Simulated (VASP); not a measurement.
Write the native input for VASP 6.6.1 that does the following.

```yaml
Task: single point
Functional: PBE
Potentials_or_basis: VASP PAW PBE potentials, release 64 (Th)
Cutoff: 520 eV
k_mesh: 13 × 13 × 13
Occupations: fermi-dirac, width 0.03 eV
Spin: no spin polarisation
Dipole_correction: no
Further_INCAR_settings: ALGO = Normal; EDIFF = 1e-07; NBANDS = 12
```

The structure of Th lies in POSCAR:

```
Th
1.0
   -2.0865363693      2.0865363693      1.9933500000
    2.0865363693     -2.0865363693      1.9933500000
    2.0865363693      2.0865363693     -1.9933500000
Th
1
Direct
    0.0000000000      0.0000000000      0.0000000000
```

This isn't the form of Th at room conditions, which is fcc.

The cell isn't the ideal one: z stretched by -3 % at fixed volume.

The input as run:

INCAR

```
SYSTEM = Th
PREC     = Accurate       ! precision mode
ENCUT    = 520            ! plane-wave cutoff, eV
EDIFF    = 1E-7           ! SCF threshold, eV
ISMEAR   = -1             ! smearing method
SIGMA    = 0.03           ! smearing width, eV
LREAL    = .False.        ! projectors in reciprocal space
LASPH    = .True.         ! aspherical terms in the spheres
NELM     = 100            ! most SCF steps
ALGO     = Normal         ! electronic algorithm
ISIF     = 2              ! what is computed and relaxed
LWAVE    = .False.        ! write WAVECAR
LCHARG   = .False.        ! write CHGCAR
GGA      = PE             ! functional
NBANDS   = 12             ! bands
```

KPOINTS

```
Automatic mesh
0
Gamma
  13 13 13
  0 0 0
```

Potentials or basis: VASP PAW PBE potentials, release 64 (Th).

Command:

```sh
$ cat potpaw_PBE.64/Th/POTCAR > POTCAR
$ mpirun -np 1 vasp_std > vasp.out
```

It gave:

```json
{
 "Pressure": "-3.6 GPa",
 "Band gap on the k mesh": "none (metal or under the smearing width)"
}
```

Caveat: spin-orbit coupling is left out, which moves the levels of the heavy elements.

Run time: 85 s on 1 thread of Intel(R) Xeon(R) Platinum 8488C (Sapphire Rapids) (shared host), peak memory 0.24 GiB.
